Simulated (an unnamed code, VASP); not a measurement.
# CoTe: VASP beside the unnamed code, part 2 of 2

Aim: how closely do two programs agree when they are given the same cell, functional and k mesh? The cell is taken from a series of VASP runs on this material, whose earlier steps may have relaxed, scaled or displaced it; both programs get it as it stands.

VASP 6.6.1 and the unnamed code.

So far: Set-up; VASP: relaxation of cell and atoms, PBEsol.

**3. The unnamed code: relaxation of cell and atoms, PBEsol**

Level of this step: the unnamed code beside VASP: Kohn-Sham DFT, plane waves, PBEsol (unnamed code).

The unnamed code runs on its default PAW (the set named soft_2) files.

The same cell, functional, mesh and smearing now go to the unnamed code, which takes its cutoff from its data sets.

Contents of input.yaml:

```yaml
crystal:
  lattice:
    - [3.851928129, 0.0, 0.0]
    - [-1.9259640646, 3.3358676133, 0.0]
    - [0.0, 0.0, 5.1984710027]
  atoms:
    - { symbol: Te, position: [0.6666666667, 0.3333333333, 0.75] }
    - { symbol: Te, position: [0.3333333333, 0.6666666667, 0.25] }
    - { symbol: Co, position: [0.0, 0.0, 0.5], spin: 2.0 }
    - { symbol: Co, position: [0.0, 0.0, 0.0], spin: -2.0 }
hamiltonian:
  xc: pbesol
  pseudopotentials: { kind: paw }
magnetization:
  spin_polarized: true
kpoints:
  mp_grid: { grid: [10, 10, 8] }
scf:
  occupations: { method: methfessel_paxton, width: 0.15 }
relax:
  f_tol: 0.01
  max_steps: 60
  cell: { stress_tol: 0.05 }
output:
  forces: true
  stress: true
```

Launch:

```bash
> dft run input.yaml --threads 4 --pin off --max-ram 9216MiB --backend cpu --events-out ev --progress --plain --runs-dir out
```

Numbers of over 12 decimals in the logs are rounded to 6 here.

The program printed:

```text
Engine: dft, aarch64-unknown-linux-gnu
Pseudopotentials: kind: paw
Pseudopotential: Te, paw, valence charge 16, recommended cutoff 420 eV (normal), Te.paw
Pseudopotential: Co, paw, valence charge 17, recommended cutoff 420 eV (normal), Co.paw
Functional definition: PBEsol
  exchange = pbesol_x
  correlation = pbesol_c
Crystal: 4 atoms, lattice volume = 66.798 Å³
Basis set: ecut = 420 eV, 1301 PW (Γ), exchange–correlation on 54×54×72 points (8 copies of the dense FFT grid, shifted against one another)
Bands: 42, of which v1, the nominal top of the filled ones, is band 33 counted from 1 (32 counted from 0)
Symmetry: 12 space group operations
Space group: P-3m1 (ITA 164), of the structure as read, at distance tolerance 4.1e-5 Å
Magnetic group: BNS 194.269 (UNI 1499), of the structure as read, at distance tolerance 4.1e-5 Å
k-points: 94 of 800
Non-local potential: Te, projectors of the file, l = 0: 2, l = 1: 2, l = 2: 2, l = 3: 2
Non-local potential: Co, projectors of the file, l = 0: 3, l = 1: 2, l = 2: 3, l = 3: 1
PAW form: soft (Blöchl's): semilocal exchange-correlation on the pseudo side does not see the compensation charge
PAW frozen core: Te, regenerated for the run's functional, and the local potential with it (the file was generated under x = pbe(κ = 0.804, μ = 0.219515), c = pbe(β = 0.066725))
PAW frozen core: Co, regenerated for the run's functional, and the local potential with it (the file was generated under x = pbe(κ = 0.804, μ = 0.219515), c = pbe(β = 0.066725))
PAW one-centre angular grid: Te, 590 points (default); XC on 64 Gauss nodes
PAW one-centre angular grid: Co, 590 points (default); XC on 64 Gauss nodes
Initial density: superposition of atomic densities (chi_scale 0.1, normalization cell)
Starting moments: Σ|m| = 4 μB on 2 of 4 sites
Starting magnetic order: altermagnet, g-wave, bulk spin-momentum locking; spin-degenerate planes through Γ normal to [0 0 1], [1 -1 0], [1 2 0], [2 1 0] of the run's lattice
Initial wavefunctions: pseudopotential atomic-orbital guess
Functional: x = pbesol(κ = 0.804, μ = 0.123457), c = pbesol(β = 0.046)
iter 1 solved again at ethr=1.77e-3 eV; its pass at ethr=3.10e-3 eV (dr2=1.17e0 eV) is discarded
SCF iter   1: F=—  HF=-23984.808248 eV  |F-HF|=—  |Δ(HF+E_count)|=         —  Δρ=3.01e-2 (↑3.01e-2 ↓2.99e-2)  dr2=1.17e0  dr2_m=3.44e-1  M=0.002 μB ∫|m|=3.269 μB  β_m=0.30  ethr=1.77e-3  ⟨swp⟩=1.5  Hψ=38922  notcnv=0
Mixer restart at iter 1: flushing history
preconditioner: auto → Kerker (q_TF=auto, 2.723 Å⁻¹)  [metal: Δε(μ)=0.009 eV  Ē_g=8.779 eV  σ=0.150 eV  W_gap=0.04  n_scr=22 (ndim 8)  ℏωp=24.9 eV  f_vac=0.000  D(μ)=5.26/eV (n_scr^D=60)]
spin=Collinear: Kerker preconditioning applied to the charge; magnetization (m = ρ↑ − ρ↓) channel mixes plain (no charge-response kernel on spin).
SCF iter   2: F=—  HF=-23986.248062 eV  |F-HF|=—  |Δ(HF+E_count)|=    1.44e0  Δρ=3.26e-2 (↑3.26e-2 ↓3.26e-2)  dr2=1.44e0  dr2_m=4.45e-1  M=0.002 μB ∫|m|=3.018 μB  β_m=0.65  ethr=1.77e-3  ⟨swp⟩=2.0  Hψ=9444  notcnv=0
SCF iter   3: F=—  HF=-23988.078312 eV  |F-HF|=—  |Δ(HF+E_count)|=    1.83e0  Δρ=3.64e-2 (↑3.64e-2 ↓3.64e-2)  dr2=1.68e0  dr2_m=5.83e-1  M=0.002 μB ∫|m|=2.669 μB  β_m=0.26  ethr=1.77e-3  ⟨swp⟩=2.1  Hψ=10141  notcnv=0  defer=178
SCF iter   4: F=—  HF=-23988.509454 eV  |F-HF|=—  |Δ(HF+E_count)|=   4.31e-1  Δρ=2.35e-2 (↑2.27e-2 ↓2.35e-2)  dr2=3.98e-1  dr2_m=2.61e-1  M=0.002 μB ∫|m|=2.377 μB  β_m=0.17  ethr=1.77e-3  ⟨swp⟩=2.0  Hψ=10445  notcnv=0  defer=548
SCF iter   5: F=—  HF=-23989.198237 eV  |F-HF|=—  |Δ(HF+E_count)|=   6.89e-1  Δρ=2.11e-2 (↑2.11e-2 ↓2.07e-2)  dr2=3.24e-1  dr2_m=1.15e-1  M=0.000 μB ∫|m|=1.932 μB  β_m=0.81  ethr=6.03e-4  ⟨swp⟩=2.0  Hψ=11873  notcnv=0  defer=550
SCF iter   6: F=—  HF=-23989.366349 eV  |F-HF|=—  |Δ(HF+E_count)|=   1.68e-1  Δρ=2.04e-2 (↑2.04e-2 ↓2.00e-2)  dr2=8.78e-1  dr2_m=3.12e-2  M=-0.000 μB ∫|m|=0.785 μB  β_m=0.91  ethr=4.91e-4  ⟨swp⟩=3.0  Hψ=13463  notcnv=0  defer=522
SCF iter   7: F=—  HF=-23989.427041 eV  |F-HF|=—  |Δ(HF+E_count)|=         —  Δρ=2.44e-2 (↑2.36e-2 ↓2.44e-2)  dr2=1.64e-1  dr2_m=3.01e-1  M=0.001 μB ∫|m|=0.411 μB  β_m=0.91  ethr=4.91e-4  ⟨swp⟩=2.7  Hψ=16939  notcnv=0  defer=539
Mixer restart at iter 7: flushing history
SCF iter   8: F=—  HF=-23989.497562 eV  |F-HF|=—  |Δ(HF+E_count)|=   7.05e-2  Δρ=1.22e-2 (↑1.22e-2 ↓1.02e-2)  dr2=1.93e-2  dr2_m=6.41e-2  M=0.000 μB ∫|m|=0.222 μB  β_m=0.95  ethr=2.49e-4  ⟨swp⟩=2.0  Hψ=16596  notcnv=0  defer=542
SCF iter   9: F=—  HF=-23989.532525 eV  |F-HF|=—  |Δ(HF+E_count)|=   3.50e-2  Δρ=1.41e-2 (↑1.24e-2 ↓1.41e-2)  dr2=2.52e-1  dr2_m=1.00e-2  M=0.000 μB ∫|m|=0.109 μB  β_m=0.77  ethr=2.92e-5  ⟨swp⟩=2.6  Hψ=15518  notcnv=0  defer=546  recentre
SCF iter  10: F=—  HF=-23989.468926 eV  |F-HF|=—  |Δ(HF+E_count)|=   6.36e-2  Δρ=5.72e-3 (↑5.72e-3 ↓5.13e-3)  dr2=3.86e-2  dr2_m=1.56e-3  M=-0.000 μB ∫|m|=0.052 μB  β_m=0.88  ethr=2.92e-5  ⟨swp⟩=2.1  Hψ=16691  notcnv=0  defer=543
SCF iter  11: F=—  HF=-23989.473401 eV  |F-HF|=—  |Δ(HF+E_count)|=   4.48e-3  Δρ=2.99e-3 (↑2.89e-3 ↓2.99e-3)  dr2=1.59e-2  dr2_m=2.59e-4  M=-0.000 μB ∫|m|=0.027 μB  β_m=0.94  ethr=2.92e-5  ⟨swp⟩=2.0  Hψ=14539  notcnv=0  defer=544
[...]
SCF iter  20: F=—  HF=-23989.453689 eV  |F-HF|=—  |Δ(HF+E_count)|=   1.56e-7  S|Δr|=    0.00e0  Δρ=8.06e-6 (↑8.06e-6 ↓7.70e-6)  dr2=8.67e-8  dr2_m=6.90e-9  M=0.000 μB ∫|m|=0.000 μB  β_m=0.76  ethr=1.52e-10  ⟨swp⟩=3.0  Hψ=29227  notcnv=0
SCF iter  21: F=—  HF=-23989.453689 eV  |F-HF|=—  |Δ(HF+E_count)|=   3.07e-9  S|Δr|=    0.00e0  Δρ=7.11e-6 (↑3.43e-6 ↓7.11e-6)  dr2=5.23e-8  dr2_m=4.07e-9  M=0.000 μB ∫|m|=0.000 μB  β_m=0.88  ethr=1.31e-10  ⟨swp⟩=3.3  Hψ=21177  notcnv=0
SCF iter  22: F=—  HF=-23989.453689 eV  |F-HF|=—  |Δ(HF+E_count)|=   2.53e-9  S|Δr|=    0.00e0  Δρ=4.86e-6 (↑4.86e-6 ↓4.09e-6)  dr2=3.11e-8  dr2_m=2.30e-9  M=0.000 μB ∫|m|=0.000 μB  β_m=0.94  ethr=7.93e-11  ⟨swp⟩=2.9  Hψ=16582  notcnv=0
SCF iter  23: F=—  HF=-23989.453689 eV  |F-HF|=—  |Δ(HF+E_count)|=  8.95e-10  S|Δr|=    0.00e0  Δρ=2.98e-6 (↑2.98e-6 ↓2.68e-6)  dr2=1.46e-8  dr2_m=3.88e-10  M=0.000 μB ∫|m|=0.000 μB  β_m=0.97  ethr=4.71e-11  ⟨swp⟩=3.1  Hψ=21066  notcnv=0
SCF iter  24: F=—  HF=-23989.453689 eV  |F-HF|=—  |Δ(HF+E_count)|=  6.98e-10  S|Δr|=    0.00e0  Δρ=2.13e-6 (↑1.37e-6 ↓2.13e-6)  dr2=6.19e-9  dr2_m=1.08e-10  M=-0.000 μB ∫|m|=0.000 μB  β_m=0.79  ethr=2.21e-11  ⟨swp⟩=2.8  Hψ=15808  notcnv=0
SCF iter  25: F=-23989.453689 eV  HF=-23989.453689 eV  |F-HF|=6.62e-10  |Δ(HF+E_count)|=  3.64e-10  S|Δr|=    0.00e0  Δρ=7.56e-7 (↑6.44e-7 ↓7.56e-7)  dr2=7.17e-10  dr2_m=2.40e-11  M=-0.000 μB ∫|m|=0.000 μB  ethr=9.38e-12  ⟨swp⟩=2.6  Hψ=15302  notcnv=0
WARN: the starting moments were not kept: the SCF closed with an absolute magnetisation of 1.9e-5 μB, where they sum to 4 μB in size (2 sites). That is at most 0.1 of that sum. Measured as dr2_m measures the in/out step, that magnetisation stands 3.8e-10 eV from none, at or under the dr2_threshold of 1.0e-7 eV: it is no larger than a step whose dr2_m would equal this threshold. The system may hold no moment; this SCF [...]
SCF 1 converged in 25 iterations: F = -23989.453689 eV  dr2 = 7.17e-10
  greatest PAW one-centre occupation: 1.001 electrons in one spin orbital (limit 2), on the Co atom at site 3 (counted from 0), in its partial waves of l = 1
relax step   1: F+E_penalty+E_count = -23989.45368882 eV  Δ(F+E_penalty+E_count) = +0.000e0 eV  max|allowed force component| = 3.847e-7 eV/Å  Δτ_max = 0.0000 Å  P = +0.031 GPa  Ω = 66.798 Å³  (25 SCF iters, dr2 threshold 1.00e-7 eV, accepted)
[...]
relax step   2: F+E_penalty+E_count = -23989.45368335 eV  Δ(F+E_penalty+E_count) = +5.474e-6 eV  max|allowed force component| = 1.404e-6 eV/Å  Δτ_max = 0.0000 Å  P = -0.004 GPa  Ω = 66.815 Å³  energy of the carried Pulay correction = -8.648e-6 eV  (10 SCF iters, dr2 threshold 8.54e-9 eV, accepted)
[...]
relax step   3: F+E_penalty+E_count = -23989.45368706 eV  Δ(F+E_penalty+E_count) = -3.713e-6 eV  max|allowed force component| = 8.837e-7 eV/Å  Δτ_max = 0.0000 Å  P = -0.003 GPa  Ω = 66.815 Å³  stress off target by 5.30e-3 GPa  SCF on the basis re-selected at this cell (its energy is not comparable with the rows above)  (4 SCF iters)
basis re-selected at this cell: Δ(F+E_penalty+E_count) = -3.713e-6 eV, ΔP = +0.000 GPa vs the last step (what re-selecting the basis moved, of the pressure what is left beyond the Pulay correction that the steps carried, after the strain that the cell walked since its last selection, with what the two solves' SCF thresholds leave and, on support functions, any second-order correction that the steps lacked; it is no m [...]
SCF converged after 4 iterations
Stability not checked: this state was not tested for a lower state beside it, because cold or Methfessel-Paxton smearing, or corrected tetrahedra, fill the levels in a way that the test cannot read (fill_not_monotonic; see scf.lower_state_search)
Magnetization: 0.0000 μB (33.0000 up, 33.0000 down)
Absolute magnetization: 0.0000 μB (∫|ρ↑−ρ↓|, with the PAW one-centre terms)
Spin contamination: 0.0000 ħ² per cell (⟨S²⟩ above its minimum at these occupations)
Per-site moments (μB) at R_I (Å): [(-3.952974536517829e-9, 1.062590), (-3.95297496471536e-9, 1.062590), (-6.643637264017621e-6, 1.062590), (6.783666509102093e-6, 1.062590)]
Free energy (F): -23989.453687 eV
Harris-Foulkes:  -23989.453687 eV  (|F-HF|=2.18e-11)
Internal energy: -23989.454057 eV  (E = F + TS)
E sigma→0 (E₀):  -23989.453780 eV
Entropy (-TS):   0.000370 eV (0.093 meV/atom)
Fermi energy:    16.617981 eV
--- Per-component energies (eV) ---
  E_band       = -854.151515
  E_kinetic    = 1281.036296
  E_local      = -8459.480881  (includes V_loc(G=0)·N_el)
  E_nonlocal   = 311.555352
  E_hartree    = 4195.404399
  E_xc         = -565.038566
  E_vxc        = -621.358811  (∫ρ·V_xc dr)
  E_paw        = -12147.333977  (= ΣΔE_a)
  E_vpaw       = -1756.711793  (= ΣTr[D̂ρ^β])
  E_aug_tail   = -0.000225  (compensation charges beyond the density's cutoff)
  E_ewald      = -8606.722925
  E_core_change = 1.126469  (= ΣΔE_core)
  E_smearing   = 0.000370  (= −TS)
  E_closure    = -0.000000  (closes the sum)
  Σ components = -23989.453687   (vs F -23989.453687, Δ=0.00e0)
--- Forces (eV/Å), atoms counted from 1 ---
  atom   1  Te    -0.00000000     0.00000000    -0.00000088
  atom   2  Te     0.00000000    -0.00000000     0.00000088
  atom   3  Co     0.00000000    -0.00000000     0.00000000
  atom   4  Co     0.00000000    -0.00000000     0.00000000
  max |Σ_I F_I| component: 1.45e-19 eV/Å
--- Stress (GPa, compression-positive) ---
       -0.005300      -0.000000      -0.000000
       -0.000000      -0.005300       0.000000
        0.000000       0.000000       0.000110
  P = ⅓ Tr σ = -0.0035 GPa (-0.035 kbar)
--- Relaxed structure (2 steps of the walk, 2 accepted, 1 SCFs on fresh bases) ---
  F+E_penalty+E_count = -23989.45368706 eV   max|allowed force component| = 8.837e-7 eV/Å   (the final SCF, on the basis selected at the relaxed cell)
  cell:  # Å, volume = 66.8150 Å³
    - [3.851916, 5.7734899736370904e-11, 0]
    - [-1.925958, 3.335857, 0]
    - [0, 0, 5.199837]
  atoms:
    - { symbol: Te, position: [0.666667, 0.333333, 0.750000] }
    - { symbol: Te, position: [0.333333, 0.666667, 0.250000] }
    - { symbol: Co, position: [0, 0, 0.500000] }
    - { symbol: Co, position: [0, 0, 0] }
```

Run time: 33 s. Hardware: 4 threads of Arm Neoverse V2, shared host; peak memory 0.69 GiB; 1.9 min of CPU time.

**4. Comparison**

Known differences besides the potentials themselves: both relaxations stop at a tolerance, which leaves soft axes loose, and VASP keeps its plane-wave basis; the data sets hold 66 valence electrons in the unnamed code (default PAW (the set named soft_2) files) and 30 in VASP; the cutoff is 420 eV in the unnamed code and 450 eV in VASP; the unnamed code makes its cores anew for this functional, VASP keeps those of its PBE data sets; VASP leaves aspherical gradient terms in its spheres out (LASPH is not set), the unnamed code keeps them; the unnamed code adds a Pulay correction to the stress that steers its cell, VASP none. Total energies have different zeros and are not compared.

The two programs side by side:

| quantity | unnamed code | VASP | difference |
| --- | --- | --- | --- |
| volume (Å³) | 66.81 | 66.80 | +0.02 % |
| edge a after relaxation, in the typed setting (Å) | 3.852 | 3.852 | +0.00 % |
| edge c after relaxation, in the typed setting (Å) | 5.200 | 5.199 | +0.03 % |

The walks stopped with 0.00 GPa left in the unnamed code and 0.00 GPa in VASP; each walk ends within a tolerance, so the volume difference is uncertain by about these residues over the bulk modulus, most in soft cells.

**5. The unnamed code: relaxation of cell and atoms, PBEsol with D3(BJ)**

The relaxed volume is the usual yardstick between codes: its relative difference is about their pressure difference at one cell divided by the bulk modulus. The cell compared in this pair holds 64.49 Å³, against 66.80 Å³ for the pair before.

The cell is taken from a series of VASP runs on this material, whose earlier steps may have relaxed, scaled or displaced it; both programs get it as it stands.

input.yaml, as its differences from that of step 3:

```diff
@@ -2,5 +2,5 @@
   lattice:
-    - [3.851928129, 0.0, 0.0]
-    - [-1.9259640646, 3.3358676133, 0.0]
-    - [0.0, 0.0, 5.1984710027]
+    - [3.8067501013, 0.0, 0.0]
+    - [-1.9033750507, 3.2967422936, 0.0]
+    - [0.0, 0.0, 5.1383859753]
   atoms:
@@ -13,2 +13,3 @@
   pseudopotentials: { kind: paw }
+  dispersion: d3bj
 magnetization:
```

The program printed:

```text
[...]
Crystal: 4 atoms, lattice volume = 64.486 Å³
Basis set: ecut = 420 eV, 1265 PW (Γ), exchange–correlation on 54×54×72 points (8 copies of the dense FFT grid, shifted against one another)
Bands: 42, of which v1, the nominal top of the filled ones, is band 33 counted from 1 (32 counted from 0)
Symmetry: 12 space group operations
[...]
cell:  # Å, volume = 64.4861 Å³
    - [3.806750, 2.886751625848026e-11, 0.0]
    - [-1.903375, 3.296742, 0.0]
    - [0.0, 0.0, 5.1383859753]
  atoms:
    - { symbol: Te, position: [0.666667, 0.333333, 0.75] }
    - { symbol: Te, position: [0.333333, 0.666667, 0.25] }
    - { symbol: Co, position: [0.0, 0.0, 0.5] }
    - { symbol: Co, position: [0.0, 0.0, 0.0] }
[key lines of the parts left out:]
SCF converged after 6 iterations
Magnetization: 0.0000 μB (33.0000 up, 33.0000 down)
Free energy (F): -23991.478328 eV
Fermi energy:    17.410238 eV
P = ⅓ Tr σ = -0.0026 GPa (-0.026 kbar)
```

Elapsed: 22 s, on 4 threads; peak memory 0.68 GiB; 79 s of CPU time.

**6. VASP: relaxation of cell and atoms, PBEsol with D3(BJ)**

The same cell, functional, mesh and smearing now go to VASP, with its own data sets and cutoff.

Contents of INCAR:

```
SYSTEM = CoTe
PREC = Accurate
ENCUT = 450
EDIFF = 1E-06
NELM = 100
ISMEAR = 1
SIGMA = 0.15
LREAL = .FALSE.
ALGO = Normal
GGA = PS
IVDW = 12
NBANDS = 23
ISPIN = 2
MAGMOM = 0 0 2 -2
LMAXMIX = 4
LORBIT = 11
LWAVE = .FALSE.
LCHARG = .FALSE.
KPAR = 4
IBRION = 2
NSW = 50
ISIF = 3
EDIFFG = -0.004
```

Contents of POSCAR:

```
CoTe
1.0
    3.8067501013      0.0000000000      0.0000000000
   -1.9033750507      3.2967422936      0.0000000000
    0.0000000000      0.0000000000      5.1383859753
Te Co
2 2
Direct
    0.6666666667      0.3333333333      0.7500000000
    0.3333333333      0.6666666667      0.2500000000
    0.0000000000      0.0000000000      0.5000000000
    0.0000000000      0.0000000000      0.0000000000
```

Contents of KPOINTS:

```
Automatic mesh
0
Gamma
10 10 8
0 0 0
```

The projector-augmented-wave data sets are Te and Co (PBE family, release 64).

Launch:

```bash
> mpirun -np 4 vasp_std
```

The program printed:

```text
[banner, memory and clock lines left out]
running    4 mpi-ranks, on    1 nodes
[...]
[... a notice as in an earlier step ...]

 LDA part: xc-table for (Slater+PW92), standard interpolation
 POSCAR, INCAR and KPOINTS ok, starting setup
[...]
entering main loop
       N       E                     dE             d eps       ncg     rms          rms(c)
DAV:   1     0.175288127830E+03    0.17529E+03   -0.11341E+04  6448   0.119E+03
DAV:   2    -0.126970701057E+02   -0.18799E+03   -0.17721E+03  6517   0.274E+02
DAV:   3    -0.233413138995E+02   -0.10644E+02   -0.10273E+02  8158   0.787E+01
DAV:   4    -0.236468533318E+02   -0.30554E+00   -0.30497E+00  7905   0.127E+01
[...]
DAV:  14    -0.229951169712E+02    0.41552E-05   -0.14149E-05  9007   0.523E-02    0.210E-02
DAV:  15    -0.229951156072E+02    0.13640E-05   -0.48469E-06  6055   0.277E-02    0.712E-03
DAV:  16    -0.229951157111E+02   -0.10393E-06   -0.21810E-06  5239   0.107E-02
   1 F= -.25055732E+02 E0= -.25055910E+02  d E =-.250557E+02  mag=     0.0000
[...]
N       E                     dE             d eps       ncg     rms          rms(c)
DAV:   1    -0.229938909695E+02    0.12246E-02   -0.17360E-03  7091   0.547E-01    0.989E-02
DAV:   2    -0.229940619991E+02   -0.17103E-03   -0.18369E-03  7497   0.716E-01    0.126E-01
DAV:   3    -0.229937713950E+02    0.29060E-03   -0.80824E-04  7499   0.497E-01    0.237E-02
DAV:   4    -0.229937649465E+02    0.64485E-05   -0.34787E-05  6853   0.400E-02    0.100E-02
DAV:   5    -0.229937639472E+02    0.99923E-06   -0.12285E-06  4307   0.180E-02
   2 F= -.25055735E+02 E0= -.25055919E+02  d E =-.312413E-05  mag=    -0.0000
 trial-energy change:   -0.000003  1 .order   -0.000006   -0.000013    0.000001
 step:   0.9412(harm=  0.9412)  dis= 0.00000  next Energy=   -25.055738 (dE=-0.598E-05)
 reached required accuracy - stopping structural energy minimisation
```

OUTCAR, selected parts (step 6):

```text
 Edisp (eV)   -2.06062

 Edisp (eV)   -2.06197

  Total       0.00225     0.00225     0.00015    -0.00000     0.00000     0.00000
  in kB       0.05596     0.05596     0.00380    -0.00000     0.00000     0.00000
  external pressure =        0.04 kB  Pullay stress =        0.00 kB

 POSITION                                       TOTAL-FORCE (eV/Angst)
 -----------------------------------------------------------------------------------
      1.90306      1.09873      3.85258        -0.000000      0.000000     -0.000000
     -0.00000      2.19746      1.28419         0.000000     -0.000000      0.000000
      3.80612      0.00000      2.56839         0.000000      0.000000     -0.000000
      3.80612      0.00000      0.00000         0.000000      0.000000     -0.000000
 -----------------------------------------------------------------------------------
    total drift:                               -0.000000      0.000000      0.000000

  FREE ENERGIE OF THE ION-ELECTRON SYSTEM (eV)
  ---------------------------------------------------
  free  energy   TOTEN  =       -25.0557349937 eV

  energy  without entropy=      -25.0562855155  energy(sigma->0) =      -25.05591850

 magnetization (x)
# of ion       s       p       d       tot
------------------------------------------
    1        0.000   0.000   0.000   0.000
    2        0.000   0.000   0.000   0.000
    3       -0.000  -0.000  -0.000  -0.000
    4        0.000   0.000   0.000   0.000
--------------------------------------------------
tot          0.000   0.000   0.000   0.000

[... 2 parts as in an earlier step ...]

[... 2 further parts left out ...]
[key lines of the parts left out:]
E-fermi :  11.6485
```

**7. Comparison**

Both answers:

| quantity | unnamed code | VASP | difference |
| --- | --- | --- | --- |
| volume (Å³) | 64.49 | 64.44 | +0.06 % |
| edge a after relaxation, in the typed setting (Å) | 3.807 | 3.806 | +0.02 % |
| edge c after relaxation, in the typed setting (Å) | 5.138 | 5.137 | +0.03 % |

The walks stopped with 0.00 GPa left in the unnamed code and 0.00 GPa in VASP; each walk ends within a tolerance, so the volume difference is uncertain by about these residues over the bulk modulus, most in soft cells.

**8. Results**

```json
{
 "difference in edge c after relaxation, in the typed setting (relaxation of cell and atoms, PBEsol)": "0.025 %",
 "difference in volume (relaxation of cell and atoms, PBEsol with D3(BJ))": "0.065 %"
}
```

The difference in volume is 0.065 % (relaxation of cell and atoms, PBEsol with D3(BJ)), within the 1.2 % picked in this series as the mark of a large difference, as far as the stopping tolerances let one tell. Such differences can come from data sets, numerical settings and the points named under the comparisons, not from the functional's error against experiment.

[Lines on the potential files, build, host, timing and source positions are cut from VASP's logs without a mark.]

[Logs are printed without paths, hosts, clocks, repeated set-up lines and the standing remarks that a program may print on its own settings, such as how far it seeks lower states.]

[Hosts, paths, dates, database ids (printed as entryN), source tags and the programs' standing remarks are cut or masked in the printed files.]
